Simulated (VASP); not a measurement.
# H on the Cu site in a supercell of Cu2O (Cuprite)

Wanted: what H on the Cu site costs in Cu2O (Cuprite) and how the lattice relaxes round it. The start is a cell from a database of measured crystal structures.

Main program and level: VASP 6.6.1; PBE, no spin polarisation; plane waves and PAW (Cu, O), in the first sound run; inputs show where later runs differ.

**Measured values to reproduce.**

“Phonons, Nature of Bonding and Their Relation to Anomalous Thermal Expansion Behavior of M2O (M=Au, Ag, Cu)” (2013, arxiv:1311.4701) quotes from earlier work for Cu2O, cuprite, simple cubic (powder, 293 K): lattice constant a (cubic lattice parameter) 4.268 Å [room-temperature value, includes thermal expansion effects].

“Importance of surface oxygen vacancies for ultrafast hot carrier relaxation and transport in Cu2O” (2021, arxiv:2103.03167) quotes from earlier work for Cu2O, cuprite (literature value for bulk): band gap (direct band gap, experimental column) 2.17 eV.

The database entry behind the starting cell differs from later determinations by our own check (0.1 to 0.3 % short, probably kX units), so it need not match the best structure at ambient conditions.

### 1. The host crystal

Symmetry: Pn-3m, No. 224, cubic system. Conventional cell: a = 4.260 Å, b = 4.260 Å, c = 4.260 Å, α = 90.00°, β = 90.00°, γ = 90.00°. Cu has 2 O at 1.84 Å nearest. Nearest to O lie 4 Cu at 1.84 Å. Farther neighbours and most contacts between anions are not listed.

### 2. The host at zero pressure

First cell and atoms are relaxed at a raised cutoff, so that later runs start from this functional's own cell.

File INCAR:

```
SYSTEM = Cu2O
PREC = Accurate
ENCUT = 520
EDIFF = 1E-06
NELM = 120
ISMEAR = 0
SIGMA = 0.05
LREAL = .FALSE.
ALGO = Normal
GGA = PE
NBANDS = 34
LORBIT = 11
LWAVE = .FALSE.
LCHARG = .FALSE.
KPAR = 4
IBRION = 2
NSW = 40
ISIF = 3
EDIFFG = -0.02
POTIM = 0.4
```

File POSCAR:

```
Cu2O
1.0
    4.2600000000      0.0000000000      0.0000000000
    0.0000000000      4.2600000000      0.0000000000
    0.0000000000      0.0000000000      4.2600000000
Cu O
4 2
Direct
    0.7500000000      0.2500000000      0.7500000000
    0.7500000000      0.7500000000      0.2500000000
    0.2500000000      0.7500000000      0.7500000000
    0.2500000000      0.2500000000      0.2500000000
    0.5000000000      0.5000000000      0.5000000000
    0.0000000000      0.0000000000      0.0000000000
```

File KPOINTS:

```
Automatic mesh
0
Gamma
5 5 5
0 0 0
```

PAW data sets: Cu and O (PBE family, release 64).

Run with:

```bash
> mpirun -np 4 vasp_std
```

The log of the run:

```text
[banner, memory and clock lines left out]
running    4 mpi-ranks, on    1 nodes
 distrk:  each k-point on    1 cores,    4 groups
 distr:  one band on    1 cores,    1 groups

 POSCAR found type information on POSCAR CuO
 POSCAR found :  2 types and       6 ions
 LDA part: xc-table for (Slater+PW92), standard interpolation
 POSCAR, INCAR and KPOINTS ok, starting setup
 FFT: planning ... GRIDC
 FFT: planning ... GRID_SOFT
 FFT: planning ... GRID
 WAVECAR not read
 entering main loop
       N       E                     dE             d eps       ncg     rms          rms(c)
DAV:   1     0.526605687067E+03    0.52661E+03   -0.25558E+04   680   0.259E+03
DAV:   2     0.578919251254E+02   -0.46871E+03   -0.45412E+03   684   0.468E+02
DAV:   3    -0.278176483133E+02   -0.85710E+02   -0.82758E+02   940   0.224E+02
DAV:   4    -0.333116426965E+02   -0.54940E+01   -0.54124E+01  1040   0.633E+01
DAV:   5    -0.333768409546E+02   -0.65198E-01   -0.64904E-01   954   0.824E+00    0.185E+01
DAV:   6    -0.303981467434E+02    0.29787E+01   -0.61200E+01   906   0.145E+02    0.124E+01
DAV:   7    -0.271583577384E+02    0.32398E+01   -0.15064E+01   876   0.937E+01    0.325E+00
DAV:   8    -0.272513894470E+02   -0.93032E-01   -0.18501E+00   872   0.868E+00    0.162E+00
DAV:   9    -0.272262597081E+02    0.25130E-01   -0.10460E-01   928   0.447E+00    0.658E-01
DAV:  10    -0.272196951203E+02    0.65646E-02   -0.43073E-02   960   0.333E+00    0.296E-01
DAV:  11    -0.272184957589E+02    0.11994E-02   -0.91166E-03  1114   0.109E+00    0.891E-02
DAV:  12    -0.272183590719E+02    0.13669E-03   -0.11867E-03   920   0.360E-01    0.236E-02
DAV:  13    -0.272183725832E+02   -0.13511E-04   -0.17443E-04   898   0.177E-01    0.103E-02
DAV:  14    -0.272183710541E+02    0.15291E-05   -0.14171E-05   834   0.801E-02    0.248E-03
DAV:  15    -0.272183710020E+02    0.52083E-07   -0.10015E-06   432   0.169E-02
   1 F= -.27218371E+02 E0= -.27218371E+02  d E =-.272184E+02
 curvature:   0.00 expect dE= 0.000E+00 dE for cont linesearch  0.000E+00
 trial: gam= 0.00000 g(F)=  0.565E-56 g(S)=  0.773E-01 ort = 0.000E+00 (trialstep = 0.100E+01)
 search vector abs. value=  0.773E-01
 bond charge predicted
       N       E                     dE             d eps       ncg     rms          rms(c)
DAV:   1    -0.288003409319E+02   -0.15820E+01   -0.25463E+01   786   0.855E+01    0.989E+00
DAV:   2    -0.277315328982E+02    0.10688E+01   -0.13613E+01   804   0.676E+01    0.399E+00
DAV:   3    -0.273106831013E+02    0.42085E+00   -0.24891E+00   816   0.325E+01    0.187E+00
DAV:   4    -0.272691871854E+02    0.41496E-01   -0.57217E-02  1008   0.523E+00    0.935E-01
DAV:   5    -0.272532805357E+02    0.15907E-01   -0.25150E-02  1152   0.317E+00    0.258E-01
DAV:   6    -0.272521287430E+02    0.11518E-02   -0.71044E-03  1040   0.102E+00    0.600E-02
DAV:   7    -0.272521691764E+02   -0.40433E-04   -0.61230E-04   908   0.179E-01    0.355E-02
DAV:   8    -0.272521739404E+02   -0.47641E-05   -0.50106E-05   890   0.979E-02    0.127E-02
DAV:   9    -0.272521757665E+02   -0.18261E-05   -0.37926E-06   572   0.233E-02    0.881E-03
DAV:  10    -0.272521741819E+02    0.15847E-05   -0.40680E-06   624   0.247E-02    0.170E-03
DAV:  11    -0.272521741185E+02    0.63394E-07   -0.10415E-06   440   0.884E-03
   2 F= -.27252174E+02 E0= -.27252174E+02  d E =-.338031E-01
 trial-energy change:   -0.033803  1 .order   -0.033992   -0.077339    0.009355
 step:   0.8908(harm=  0.8921)  dis= 0.00000  next Energy=   -27.252685 (dE=-0.343E-01)
 bond charge predicted
       N       E                     dE             d eps       ncg     rms          rms(c)
DAV:   1    -0.272717446541E+02   -0.19570E-01   -0.29735E-01   800   0.889E+00    0.114E+00
DAV:   2    -0.272606377190E+02    0.11107E-01   -0.19078E-01   800   0.798E+00    0.533E-01
DAV:   3    -0.272531916030E+02    0.74461E-02   -0.37726E-02   796   0.415E+00    0.183E-01
DAV:   4    -0.272528241069E+02    0.36750E-03   -0.82127E-04  1040   0.448E-01    0.996E-02
DAV:   5    -0.272526800833E+02    0.14402E-03   -0.44214E-04  1168   0.385E-01    0.458E-02
DAV:   6    -0.272526398808E+02    0.40203E-04   -0.17065E-04  1068   0.163E-01    0.758E-03
DAV:   7    -0.272526407454E+02   -0.86465E-06   -0.17463E-05   696   0.268E-02    0.305E-03
DAV:   8    -0.272526400857E+02    0.65978E-06   -0.58175E-07   364   0.785E-03
   3 F= -.27252640E+02 E0= -.27252640E+02  d E =-.342691E-01
 curvature:  -0.45 expect dE=-0.955E-07 dE for cont linesearch -0.955E-07
 trial: gam= 0.00000 g(F)=  0.455E-56 g(S)=  0.214E-06 ort =-0.129E-03 (trialstep = 0.978E+00)
 search vector abs. value=  0.214E-06
 reached required accuracy - stopping structural energy minimisation
```

Run time: 38 s. Hardware: 4 MPI ranks of AMD EPYC 7R43, shared host; peak memory 0.63 GiB; 2.4 min of CPU time.

The logs omit lines about the potential files and the build; timing stands in the text.

Parts of OUTCAR (step 2):

```text
ion  position               nearest neighbor table
   1  0.750  0.250  0.750-   5 1.84   6 1.84
   2  0.750  0.750  0.250-   5 1.84   6 1.84
   3  0.250  0.750  0.750-   5 1.84   6 1.84
   4  0.250  0.250  0.250-   5 1.84   6 1.84
   5  0.500  0.500  0.500-   1 1.84   2 1.84   3 1.84   4 1.84
   6  0.000  0.000  0.000-   1 1.84   2 1.84   3 1.84   4 1.84

  LATTYP: Found a simple cubic cell.
 ALAT       =     4.2600000000

 Subroutine GETGRP returns: Found 48 space group operations
 (whereof 24 operations were pure point group operations)

The static configuration has the point symmetry T_d .
 The point group associated with its full space group is O_h .

 Found     10 irreducible k-points:

   k-points           NKPTS =     10   k-points in BZ     NKDIM =     10   number of bands    NBANDS=     34

   dimension x,y,z NGX =    32 NGY =   32 NGZ =   32
   dimension x,y,z NGXF=    64 NGYF=   64 NGZF=   64

   ENCUT  =  520.0 eV  38.22 Ry    6.18 a.u.   7.92  7.92  7.92*2*pi/ulx,y,z

   NELECT =      56.0000    total number of electrons

 k-points in reciprocal lattice and weights: Automatic mesh
   0.00000000  0.00000000  0.00000000       0.008
   0.20000000  0.00000000  0.00000000       0.048
   0.40000000  0.00000000  0.00000000       0.048
   0.20000000  0.20000000  0.00000000       0.096
   0.40000000  0.20000000  0.00000000       0.192
   0.40000000  0.40000000  0.00000000       0.096
   0.20000000  0.20000000  0.20000000       0.064
   0.40000000  0.20000000  0.20000000       0.192
   0.40000000  0.40000000  0.20000000       0.192
   0.40000000  0.40000000  0.40000000       0.064

 average (electrostatic) potential at core
       1 -66.3133       2 -66.3133       3 -66.3133       4 -66.3133       5 -72.2107
       6 -72.2107

 E-fermi :   4.6176

 k-point     1 :       0.0000    0.0000    0.0000
  band No.  band energies     occupation
    ...
     24       2.8987      2.00000
     25       2.8987      2.00000
     26       4.4021      2.00000
     27       4.4021      2.00000
     28       4.4021      2.00000
     29       4.8467      0.00000
     30       5.7624      0.00000
     31       5.7624      0.00000
     32      12.1352      0.00000
     33      12.1352      0.00000
    ...

 k-point     2 :       0.2000    0.0000    0.0000
  band No.  band energies     occupation
    ...
     24       2.8888      2.00000
     25       2.8888      2.00000
     26       3.4180      2.00000
     27       4.3095      2.00000
     28       4.3095      2.00000
     29       5.1910      0.00000
     30       6.3437      0.00000
     31       6.7707      0.00000
     32      11.6282      0.00000
     33      11.9319      0.00000
    ...

 k-point     3 :       0.4000    0.0000    0.0000
  band No.  band energies     occupation
    ...
     24       2.8019      2.00000
     25       3.1921      2.00000
     26       3.1921      2.00000
     27       4.0854      2.00000
     28       4.0854      2.00000
     29       6.0753      0.00000
     30       6.9796      0.00000
     31       7.7485      0.00000
     32       9.6642      0.00000
     33      11.6866      0.00000
    ...

  Total       -0.0033317     -0.0033317     -0.0033317      0.0000000      0.0000000      0.0000000
  in kB       -0.0667247     -0.0667247     -0.0667247      0.0000000      0.0000000      0.0000000
  external PRESSURE =      -0.0667247 kB  Pullay stress =       0.0000000 kB

  energy-cutoff  :      520.00
  volume of cell :       80.00
      direct lattice vectors                 reciprocal lattice vectors
     4.308867770  0.000000000 -0.000000000     0.232079528  0.000000000  0.000000000
    -0.000000000  4.308867770 -0.000000000    -0.000000000  0.232079528  0.000000000
     0.000000000 -0.000000000  4.308867770     0.000000000  0.000000000  0.232079528

 POSITION                                       TOTAL-FORCE (eV/Angst)
 -----------------------------------------------------------------------------------
      3.23165      1.07722      3.23165         0.000000      0.000000     -0.000000
      3.23165      3.23165      1.07722         0.000000     -0.000000     -0.000000
      1.07722      3.23165      3.23165        -0.000000     -0.000000      0.000000
      1.07722      1.07722      1.07722        -0.000000     -0.000000      0.000000
      2.15443      2.15443      2.15443         0.000000     -0.000000     -0.000000
      0.00000     -0.00000      0.00000         0.000000     -0.000000     -0.000000
 -----------------------------------------------------------------------------------
    total drift:                               -0.000000      0.000000      0.000000

  FREE ENERGIE OF THE ION-ELECTRON SYSTEM (eV)
  ---------------------------------------------------
  free  energy   TOTEN  =       -27.2526400857 eV

  energy  without entropy=      -27.2526400857  energy(sigma->0) =      -27.25264009

 reached required accuracy - stopping structural energy minimisation

 total charge
# of ion       s       p       d       tot
------------------------------------------
    1        0.413   0.304   9.225   9.942
    2        0.413   0.304   9.225   9.942
    3        0.413   0.304   9.225   9.942
    4        0.413   0.304   9.225   9.942
    5        1.545   3.465   0.000   5.011
    6        1.545   3.465   0.000   5.011
--------------------------------------------------
tot          4.742   8.147  36.901  49.789

[... 3 further parts left out ...]
```

CONTCAR:

```
Cu2O
   1.00000000000000
     4.3088677702227294    0.0000000000000000   -0.0000000000000000
    -0.0000000000000000    4.3088677702227294   -0.0000000000000000
     0.0000000000000000   -0.0000000000000000    4.3088677702227294
  Cu              O
     4     2
Direct
     0.7500000000000000    0.2500000000000000    0.7500000000000000
     0.7500000000000000    0.7500000000000000    0.2500000000000000
     0.2500000000000000    0.7500000000000000    0.7500000000000000
     0.2500000000000000    0.2500000000000000    0.2500000000000000
     0.5000000000000000    0.5000000000000000    0.5000000000000000
     0.0000000000000000    0.0000000000000000    0.0000000000000000
```

This run has no spin polarisation, so a moment on Cu, if there is one, isn't seen. The gap is read on the k-mesh alone, so it is an upper bound where the band edges lie off the mesh. LASPH is off, so gradient terms of the non-spherical density inside the spheres are left out; for open d or f shells this can shift gaps and moments. The run keeps the 48 symmetry operations of its start, so it cannot find a distortion of lower symmetry.

Step by step:

```csv
step,energy less that of the first step (eV),largest force (eV/Å),pressure (GPa),volume (Å³)
1,0.0000,0.0000,4.15,77.31
2,-0.0338,0.0000,-0.48,80.33
3,-0.0343,0.0000,-0.01,80.00
```

```csv
"conventional cell, symmetrised",before,after,change
a (Å),4.260,4.309,+1.1 %
b (Å),4.260,4.309,+1.1 %
c (Å),4.260,4.309,+1.1 %
volume (Å³/atom),12.88,13.33,+3.5 %
```

The relaxed structure:

```cif
data_structure
_symmetry_space_group_name_H-M 'P 1'
_symmetry_Int_Tables_number 1
_cell_length_a 4.3089
_cell_length_b 4.3089
_cell_length_c 4.3089
_cell_angle_alpha 90.000
_cell_angle_beta 90.000
_cell_angle_gamma 90.000
_cell_volume 80.00
loop_
_atom_site_label
_atom_site_type_symbol
_atom_site_fract_x
_atom_site_fract_y
_atom_site_fract_z
_atom_site_occupancy
Cu1 Cu 0.75000 0.25000 0.75000 1
Cu2 Cu 0.75000 0.75000 0.25000 1
Cu3 Cu 0.25000 0.75000 0.75000 1
Cu4 Cu 0.25000 0.25000 0.25000 1
O5 O 0.50000 0.50000 0.50000 1
O6 O 0.00000 0.00000 0.00000 1
```

A gap read on the k-mesh alone can miss the band edges.

Numbers from this step:

```yaml
electronic_cycles: 34
electrons: 56
free_energy_toten: -27.25 eV
fermi_energy: 4.618 eV
labelled_metallic_from_the_levels_on_this_mesh: no
gap_on_the_k_mesh: 0.4446 eV
least_direct_gap_on_the_k_mesh: 0.4446 eV
```

The run ended after 3 ionic steps, 0.034 eV below its first step, once forces and stress met EDIFFG = -0.02.

(Part 1 of 11 ends here.)

[Lines on the potential files, build, host, timing and source positions are cut from VASP's logs without a mark.]

[Logs are printed without paths, hosts, clocks, repeated set-up lines and the standing remarks that a program may print on its own settings, such as how far it seeks lower states.]

[Hosts, paths, dates, database ids (printed as entryN), source tags and the programs' standing remarks are cut or masked in the printed files.]

[In band tables of VASP the shares of atoms and orbitals are scaled to a sum of 1 inside the atoms' spheres.]

[Runs that stopped without an error message from VASP are left out.]
